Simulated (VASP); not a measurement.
# SnHgAs2 (R-3m) in VASP: notebook

The runs below take SnHgAs2 through single point, with PBE.

Program: VASP 6.6.1. These are calculated values, not measurements. Logs are shortened: lines on timing, memory, paths and dates and some standing lists are left out, and cuts for length are marked.

## Step 1: The cell of the first run

Symmetry: R-3m, No. 166, trigonal system. Conventional cell: a = 4.072 Å, b = 4.072 Å, c = 20.063 Å, α = 90.00°, β = 90.00°, γ = 120.00°. Hg (site symmetry -3m) has 6 As at 2.89 Å within 3.8 Å. Within 3.8 Å of Sn (site symmetry -3m) lie 6 As at 2.88 Å. Within 3.8 Å of As (site symmetry 3m) lie 3 Sn at 2.88 Å and 3 Hg at 2.89 Å.

## Step 2: Single point, PBE (Cd replaced by Hg, lengths x 0.986, strained)

Contents of INCAR:

```
PREC = Accurate
ENCUT = 520
EDIFF = 1E-6
ISMEAR = 0
SIGMA = 0.1
LREAL = False
LASPH = True
NELM = 100
ALGO = Normal
ISIF = 2
LWAVE = False
LCHARG = False
GGA = PE
NBANDS = 26
```

Contents of KPOINTS:

```
Automatic mesh
0
Gamma
  6 6 6
```

Contents of POSCAR:

```
SnHgAs2
1.0
    2.0359964011      1.1754830702      6.6877101447
   -2.0359964011      1.1754830702      6.6877101447
    0.0000000000     -2.3509661405      6.6877101447
Hg Sn As
1 1 2
Direct
    0.5000000000      0.5000000000      0.5000000000
    0.0000000000      0.0000000000      0.0000000000
    0.2505410000      0.2505410000      0.2505410000
    0.7494590000      0.7494590000      0.7494590000
```

Potentials or basis: VASP PAW PBE potentials, release 64 (Hg, Sn_d, As).

Started as:

```console
$ cat potpaw_PBE.64/Hg/POTCAR potpaw_PBE.64/Sn_d/POTCAR potpaw_PBE.64/As/POTCAR > POTCAR
$ mpirun -np 1 vasp_std > vasp.out
```

OUTCAR:

```text
PREC = Accurate
   ENCUT = 520
   EDIFF = 1E-6
   ISMEAR = 0
   LREAL = False
   LASPH = True
   NELM = 100
   ISIF = 2
   GGA = PE

 ion  position               nearest neighbor table
   1  0.500  0.500  0.500-   3 2.89   4 2.89   3 2.89   3 2.89   4 2.89   4 2.89
   2  0.000  0.000  0.000-   4 2.88   3 2.88   4 2.88   4 2.88   3 2.88   3 2.88
   3  0.251  0.251  0.251-   2 2.88   2 2.88   2 2.88   1 2.89   1 2.89   1 2.89
   4  0.749  0.749  0.749-   2 2.88   2 2.88   2 2.88   1 2.89   1 2.89   1 2.89

  LATTYP: Found a trigonal (rhomboedric) cell.
 ALAT       =     7.0889003924
 COS(alpha) =     0.8350219145

  Lattice vectors:

 A1 = (   2.0359964011,   1.1754830702,   6.6877101447)
 A2 = (  -2.0359964011,   1.1754830702,   6.6877101447)
 A3 = (   0.0000000000,  -2.3509661405,   6.6877101447)

Analysis of symmetry for initial positions (statically):
=====================================================================
 Subroutine PRICEL returns:
 Original cell was already a primitive cell.

 Routine SETGRP: Setting up the symmetry group for a
 trigonal (rhombohedral) supercell.

 Subroutine GETGRP returns: Found 12 space group operations
 (whereof 12 operations were pure point group operations)
 out of a pool of 12 trial point group operations.

The static configuration has the point symmetry D_3d.

Analysis of symmetry for dynamics (positions and initial velocities):
=====================================================================
 Subroutine PRICEL returns:
 Original cell was already a primitive cell.

 Routine SETGRP: Setting up the symmetry group for a
 trigonal (rhombohedral) supercell.

 Subroutine GETGRP returns: Found 12 space group operations
 (whereof 12 operations were pure point group operations)
 out of a pool of 12 trial point group operations.

The dynamic configuration has the point symmetry D_3d.

 Subroutine INISYM returns: Found 12 space group operations
 (whereof 12 operations are pure point group operations),
 and found     1 'primitive' translations

----------------------------------------------------------------------------------------

                                     Primitive cell

  volume of cell :      96.0333

  direct lattice vectors                    reciprocal lattice vectors
     2.035996401  1.175483070  6.687710145     0.245580002  0.141785680  0.049842671
    -2.035996401  1.175483070  6.687710145    -0.245580002  0.141785680  0.049842671
     0.000000000 -2.350966141  6.687710145     0.000000000 -0.283571360  0.049842671

  length of vectors
     7.088900392  7.088900392  7.088900392     0.287918406  0.287918406  0.287918406

  position of ions in fractional coordinates (direct lattice)
     0.500000000  0.500000000  0.500000000
     0.000000000  0.000000000  0.000000000
     0.250541000  0.250541000  0.250541000
     0.749459000  0.749459000  0.749459000

  ion indices of the primitive-cell ions
   primitive index   ion index
                 1           1
                 2           2
                 3           3
                 4           4

----------------------------------------------------------------------------------------

 KPOINTS: Automatic mesh

Automatic generation of k-mesh.
 Grid dimensions read from file:
 generate k-points for:    6    6    6

 Generating k-lattice:

  Cartesian coordinates                     Fractional coordinates (reciprocal lattice)
     0.040930000  0.023630947  0.008307112     0.166666667 -0.000000000 -0.000000000
    -0.040930000  0.023630947  0.008307112    -0.000000000  0.166666667 -0.000000000
     0.000000000 -0.047261893  0.008307112    -0.000000000 -0.000000000  0.166666667

  Length of vectors
     0.047986401  0.047986401  0.047986401

  Shift w.r.t. Gamma in fractional coordinates (k-lattice)
     0.000000000  0.000000000  0.000000000

 Subroutine IBZKPT returns following result:
 ===========================================

 Found     32 irreducible k-points:

 Following reciprocal coordinates:
            Coordinates               Weight
  0.000000  0.000000  0.000000      1.000000
  0.166667 -0.000000  0.000000      6.000000
  0.333333  0.000000  0.000000      6.000000
  0.500000 -0.000000 -0.000000      3.000000
  0.166667  0.166667  0.000000      6.000000
  0.333333  0.166667 -0.000000     12.000000
[... 16 lines left out ...]
  0.500000  0.500000  0.166667      6.000000
 -0.333333  0.500000  0.166667     12.000000
 [... further k-points ...]
   k-points           NKPTS =     32   k-points in BZ     NKDIM =     32   number of bands    NBANDS=     26
   number of dos      NEDOS =    301   number of ions     NIONS =      4
   total plane-waves  NPLWV = 157464
   dimension x,y,z NGX =    54 NGY =   54 NGZ =   54
   dimension x,y,z NGXF=   108 NGYF=  108 NGZF=  108
   ions per type =               1   1   2
   NGX,Y,Z   is equivalent  to a cutoff of  12.66, 12.66, 12.66 a.u.
   NGXF,Y,Z  is equivalent  to a cutoff of  25.33, 25.33, 25.33 a.u.
 SYSTEM =  unknown system
   PREC   = accura    normal or accurate (medium, high low for compatibility)
   ISTART =      0    job   : 0-new  1-cont  2-samecut
   ICHARG =      2    charge: 1-file 2-atom 10-const
   ISPIN  =      1    spin polarized calculation?
   LNONCOLLINEAR =      F non collinear calculations
   LSORBIT =      F    spin-orbit coupling
   LASPH  =      T    aspherical Exc in radial PAW
   ENCUT  =  520.0 eV  38.22 Ry    6.18 a.u.  13.18 13.18 13.18*2*pi/ulx,y,z
   NELM   =    100;   NELMIN=  2; NELMDL= -5     # of ELM steps
   EDIFF  = 0.1E-05   stopping-criterion for ELM
   LREAL  =      F    real-space projection
   EDIFFG = 0.1E-04   stopping-criterion for IOM
   NSW    =      0    number of steps for IOM
   IBRION =     -1    ionic relax: 0-MD 1-quasi-New 2-CG
   NFREE  =      0    steps in history (QN), initial steepest desc. (CG)
   ISIF   =      2    stress and relaxation
   ISYM   =      2    0-nonsym 1-usesym 2-fastsym
   POTIM  = 0.5000    time-step for ionic-motion
   TEBEG  =    0.0;   TEEND  =   0.0 temperature during run
   PSTRESS=    0.0 pullay stress
   NELECT =      36.0000    total number of electrons
   NUPDOWN=      -1.0000    fix difference up-down
   EMIN   =  10.00;   EMAX   =-10.00  energy-range for DOS
   EFERMI =   0.00;   METHOD = LEGACY
   ISMEAR =     0;   SIGMA  =   0.10  broadening in eV -4-tet -1-fermi 0-gaus
   EFERMI_NEDOS =   21; number of points for ismear=-14 and -15
   IALGO  =     38    algorithm
   IMIX   =      4    mixing-type and parameters
     AMIX     =   0.40;   BMIX     =  1.00
     AMIX_MAG =   1.60;   BMIX_MAG =  1.00
  volume/ion in A,a.u.               =      24.01       162.02
  Fermi-wavevector in a.u.,A,eV,Ry     =   1.180416  2.230662 18.958102  1.393381
  Thomas-Fermi vector in A             =   2.316708
   LORBIT       =      0    0 simple, 1 ext, 2 COOP (PROOUT), +10 PAW based schemes
   GGA     = PE    functional components
   LHFCALC =     F    Hartree Fock is set to
   AEXX    =    0.0000 exact exchange contribution
   IVDW    =     0    specifies the selected vdW correction
   LEPSILON=     F    determine dielectric tensor
   LRPA    =     F    only Hartree local field effects (RPA)
 non-spin polarized calculation
 Gauss-broadening in eV      SIGMA  =   0.10
  energy-cutoff  :      520.00
  volume of cell :       96.03
 maximum number of plane-waves:      2610
 NGX is ok and might be reduce to    54
   NGX = 27   NGY = 27   NGZ = 27

 number of electron      35.9999997 magnetization

 Free energy of the ion-electron system (eV)
  ---------------------------------------------------
  ext. energy  EPLUGINS =         0.00000000
  ---------------------------------------------------
  free energy    TOTEN  =       -12.98712998 eV

  energy without entropy =      -12.97843873  energy(sigma->0) =      -12.98278435

 E-fermi :   4.8506     XC(G=0): -10.1741

 val. band max:        4.8140106554   @ k =   0.3333   0.1667  -0.0000
 cond. band min:       4.8565611997   @ k =  -0.3333  -0.3333   0.1667
 fundamental gap:      0.0425505443
 Fermi energy:         4.8506202666

 k-point     1 :       0.0000    0.0000    0.0000
  band No.  band energies     occupation
      1     -16.5228      2.00000
      2     -16.5228      2.00000
      3     -16.5055      2.00000
      4     -16.4964      2.00000
      5     -16.4964      2.00000
      6      -7.6057      2.00000
[... 18 lines left out ...]
     25      12.1884      0.00000
     26      12.2526      0.00000

 k-point     2 :       0.1667   -0.0000    0.0000
  band No.  band energies     occupation
      1     -16.5279      2.00000
      2     -16.5199      2.00000
      3     -16.5026      2.00000
      4     -16.4975      2.00000
      5     -16.4939      2.00000
      6      -7.3241      2.00000
[... 18 lines left out ...]
     25      11.5438      0.00000
     26      11.7150      0.00000

 k-point     3 :       0.3333    0.0000    0.0000
  band No.  band energies     occupation
      1     -16.5390      2.00000
      2     -16.5169      2.00000
      3     -16.5042      2.00000
      4     -16.4914      2.00000
      5     -16.4861      2.00000
      6      -6.5794      2.00000
[... 18 lines left out ...]
     25      11.6917      0.00000
     26      12.1956      0.00000

 k-point     4 :       0.5000   -0.0000   -0.0000
  band No.  band energies     occupation
      1     -16.5447      2.00000
      2     -16.5165      2.00000
      3     -16.5061      2.00000
      4     -16.4872      2.00000
      5     -16.4811      2.00000
      6      -5.9624      2.00000
[... 18 lines left out ...]
     25      11.7647      0.00000
     26      11.9591      0.00000
[... 496 lines left out ...]
      1     -16.5392      2.00000
      2     -16.5208      2.00000
      3     -16.5013      2.00000
      4     -16.4906      2.00000
      5     -16.4838      2.00000
      6      -5.9774      2.00000
[... 18 lines left out ...]
     25      11.5576      0.00000
     26      13.0623      0.00000

 k-point    23 :       0.5000    0.5000    0.1667
  band No.  band energies     occupation
      1     -16.5391      2.00000
      2     -16.5169      2.00000
      3     -16.5042      2.00000
      4     -16.4914      2.00000
      5     -16.4861      2.00000
      6      -6.3637      2.00000
[... 18 lines left out ...]
     25      12.6693      0.00000
     26      13.0059      0.00000

 k-point    24 :      -0.3333    0.5000    0.1667
  band No.  band energies     occupation
      1     -16.5392      2.00000
      2     -16.5208      2.00000
      3     -16.5013      2.00000
      4     -16.4906      2.00000
      5     -16.4838      2.00000
      6      -5.9225      2.00000
[... 18 lines left out ...]
     25      12.2127      0.00000
     26      12.5598      0.00000

 [... further k-points ...]

------------------------ aborting loop because EDIFF is reached ----------------------------------------

  FORCE on cell =-STRESS in cart. coord.  units (eV):
  Direction    XX          YY          ZZ          XY          YZ          ZX
  --------------------------------------------------------------------------------------
  -------------------------------------------------------------------------------------
  Total       -0.6263054     -0.6263054      0.0460944      0.0000000     -0.0000000      0.0000000
  in kB      -10.4489978    -10.4489978      0.7690186      0.0000000     -0.0000000      0.0000000
  external PRESSURE =      -6.7096590 kB  Pullay stress =       0.0000000 kB

 VOLUME and BASIS-vectors are now :
 -----------------------------------------------------------------------------
  energy-cutoff  :      520.00
  volume of cell :       96.03
      direct lattice vectors                 reciprocal lattice vectors
     2.035996401  1.175483070  6.687710145     0.245580002  0.141785680  0.049842671
    -2.035996401  1.175483070  6.687710145    -0.245580002  0.141785680  0.049842671
     0.000000000 -2.350966141  6.687710145     0.000000000 -0.283571360  0.049842671

 POSITION                                       TOTAL-FORCE (eV/Angst)
 -----------------------------------------------------------------------------------
      0.00000     -0.00000     10.03157        -0.000000      0.000000     -0.000000
      0.00000      0.00000      0.00000         0.000000      0.000000     -0.000000
      0.00000     -0.00000      5.02664         0.000000     -0.000000      0.057311
      0.00000     -0.00000     15.03649         0.000000      0.000000     -0.057311
 -----------------------------------------------------------------------------------
    total drift:                                0.000000      0.000000      0.000000

  FREE ENERGIE OF THE ION-ELECTRON SYSTEM (eV)
  ---------------------------------------------------
  free  energy   TOTEN  =       -12.9871299760 eV

  energy  without entropy=      -12.9784387261  energy(sigma->0) =      -12.98278435
```

Wall time 3.1 min (1 thread of Intel Xeon Platinum 8259CL at 2.50GHz (Skylake/Cascade Lake), shared host); peak memory 0.42 GiB.

What came out:

| Quantity | Value |
| --- | --- |
| Free energy | -12.9871 eV |
| Pressure | -0.7 GPa |
| Largest force | 0.057 eV/Å |
| Band gap on the k mesh | zero (bands 18 and 19 overlap by 1.14 eV) |

Forces in eV/Å, atoms in the order of the input:
```
Hg   0.000  0.000  0.000
Sn   0.000  0.000  0.000
As   0.000  0.000  0.057
As   0.000  0.000 -0.057
```

Stress tensor (GPa, compression positive):
```
-1.04  0.00  0.00
 0.00 -1.04  0.00
 0.00  0.00  0.08
```

Levels at points of the mesh, in eV from the Fermi level:
```
           k point  band 14  band 15  band 16  band 17  band 18  band 19  band 20  band 21  band 22  band 23
(0.00, 0.00, 0.00)    -1.51    -0.52    -0.52    -0.46     0.34     0.34     1.88     2.85     2.85     3.81
(0.50, 0.00, 0.00)    -4.94    -2.61    -2.46    -1.71    -1.15    -0.28     0.01     5.00     5.03     5.27
(0.50, 0.50, 0.00)    -4.84    -3.54    -2.48    -2.45     0.37     0.45     2.00     3.04     3.07     3.60
(0.50, 0.50, 0.50)    -4.02    -0.20    -0.20    -0.20    -0.20     1.43     1.69     3.78     3.78     4.65
```

Caveat: the cell differs from its parent crystal (Cd replaced by Hg, lengths x 0.986, strained); spin-orbit coupling is left out, which moves the levels of the heavy elements.

## Step 3: Single point, PBE (Cd replaced by Hg, lengths x 0.986, strained)

Contents of INCAR:

```
  PREC = Accurate
  ENCUT = 520
  EDIFF = 1E-7
  ISMEAR = 0
  SIGMA = 0.1
  LREAL = False
  LASPH = True
  NELM = 100
  ALGO = Normal
  ISIF = 2
  LWAVE = False
  LCHARG = True
  GGA = PE
  LELF = True
  LVHAR = True
  NBANDS = 26
```

Contents of KPOINTS:

```
Automatic mesh
0
Gamma
  12 12 12
```

POSCAR is that of step 2.

Potentials or basis: VASP PAW PBE potentials, release 64 (Hg, Sn_d, As).

Started as:

```console
$ cat potpaw_PBE.64/Hg/POTCAR potpaw_PBE.64/Sn_d/POTCAR potpaw_PBE.64/As/POTCAR > POTCAR
$ mpirun -np 1 vasp_std > vasp.out
```

Run time: 21 min. Hardware: 1 thread of Intel Xeon Platinum 8259CL at 2.50GHz (Skylake/Cascade Lake), shared host; peak memory 0.75 GiB.

Results (log left out):

```yaml
Free_energy: -12.9499 eV
Pressure: -0.7 GPa
Largest_force: 0.140 eV/Å
Band_gap_on_the_k_mesh: zero (bands 18 and 19 overlap by 1.19 eV)
```

Forces on the atoms (eV/Å):
```
Hg   0.000  0.000  0.000
Sn   0.000  0.000  0.000
As   0.000  0.000  0.140
As   0.000  0.000 -0.140
```

Stress tensor (GPa, compression positive):
```
-0.59  0.00  0.00
 0.00 -0.59  0.00
 0.00  0.00 -0.81
```

Levels at points of the mesh, in eV from the Fermi level:
| k point | band 16 | band 17 | band 18 | band 19 | band 20 | band 21 |
| --- | --- | --- | --- | --- | --- | --- |
| (0.00, 0.00, 0.00) | -0.44 | -0.40 | 0.42 | 0.42 | 1.96 | 2.92 |
| (0.50, 0.00, 0.00) | -2.39 | -1.63 | -1.08 | -0.21 | 0.09 | 5.07 |
| (0.50, 0.50, 0.00) | -2.41 | -2.38 | 0.46 | 0.51 | 2.07 | 3.12 |
| (0.50, 0.50, 0.50) | -0.12 | -0.12 | -0.12 | 1.50 | 1.76 | 3.86 |

Caveat: the cell differs from its parent crystal (Cd replaced by Hg, lengths x 0.986, strained); spin-orbit coupling is left out, which moves the levels of the heavy elements.

The gap in the log of VASP goes by the Fermi energy; the results here count the filled bands.